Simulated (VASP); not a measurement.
TePd: single point with PBE

Crystal: TePd.

```
Te Pd
1.0
     4.15210    0.00000    0.00000
    -2.07605    3.59582    0.00000
     0.00000    0.00000    5.67190
Te Pd
2 2
Direct
  0.66667 0.33333 0.75000
  0.33333 0.66667 0.25000
  0.00000 0.00000 0.50000
  0.00000 0.00000 0.00000
```

```
Program                : VASP 6.6.1
Task                   : single point
Functional             : PBE
Potentials or basis    : VASP PAW PBE potentials, release 64 (Te_GW, Pd_GW)
Cutoff                 : 500 eV
k mesh                 : 4 × 4 × 3
Occupations            : gaussian, width 0.02 eV
Spin                   : no spin polarisation
Further INCAR settings : ALGO = Fast; EDIFF = 1e-07
```

```json
{
  "Pressure": "4.3 GPa",
  "Band gap on the k mesh": "none (metal or under the smearing width)"
}
```

Stress tensor (GPa, compression positive):
```
4.51 0.00 0.00
0.00 4.51 0.00
0.00 0.00 3.93
```

Levels at points of the mesh, in eV from the Fermi level:
| k point | band 12 | band 13 | band 14 | band 15 | band 16 | band 17 | band 18 | band 19 | band 20 |
| --- | --- | --- | --- | --- | --- | --- | --- | --- | --- |
| (0.00, 0.00, 0.00) | -2.08 | -1.03 | -1.03 | -0.19 | 0.49 | 1.85 | 1.85 | 2.44 | 3.44 |
| (0.50, 0.00, 0.00) | -2.74 | -2.25 | -2.10 | -2.07 | -1.48 | 0.91 | 2.32 | 4.02 | 4.83 |

Wall time 39 s on 1 thread of Intel(R) Xeon(R) Platinum 8488C (Sapphire Rapids), on a shared host, peak memory 0.19 GiB.

Caveat: the k mesh is coarse (spacing up to 0.44 Å⁻¹), so the values aren't converged. Spin-orbit coupling is left out, which matters for the levels of Te.
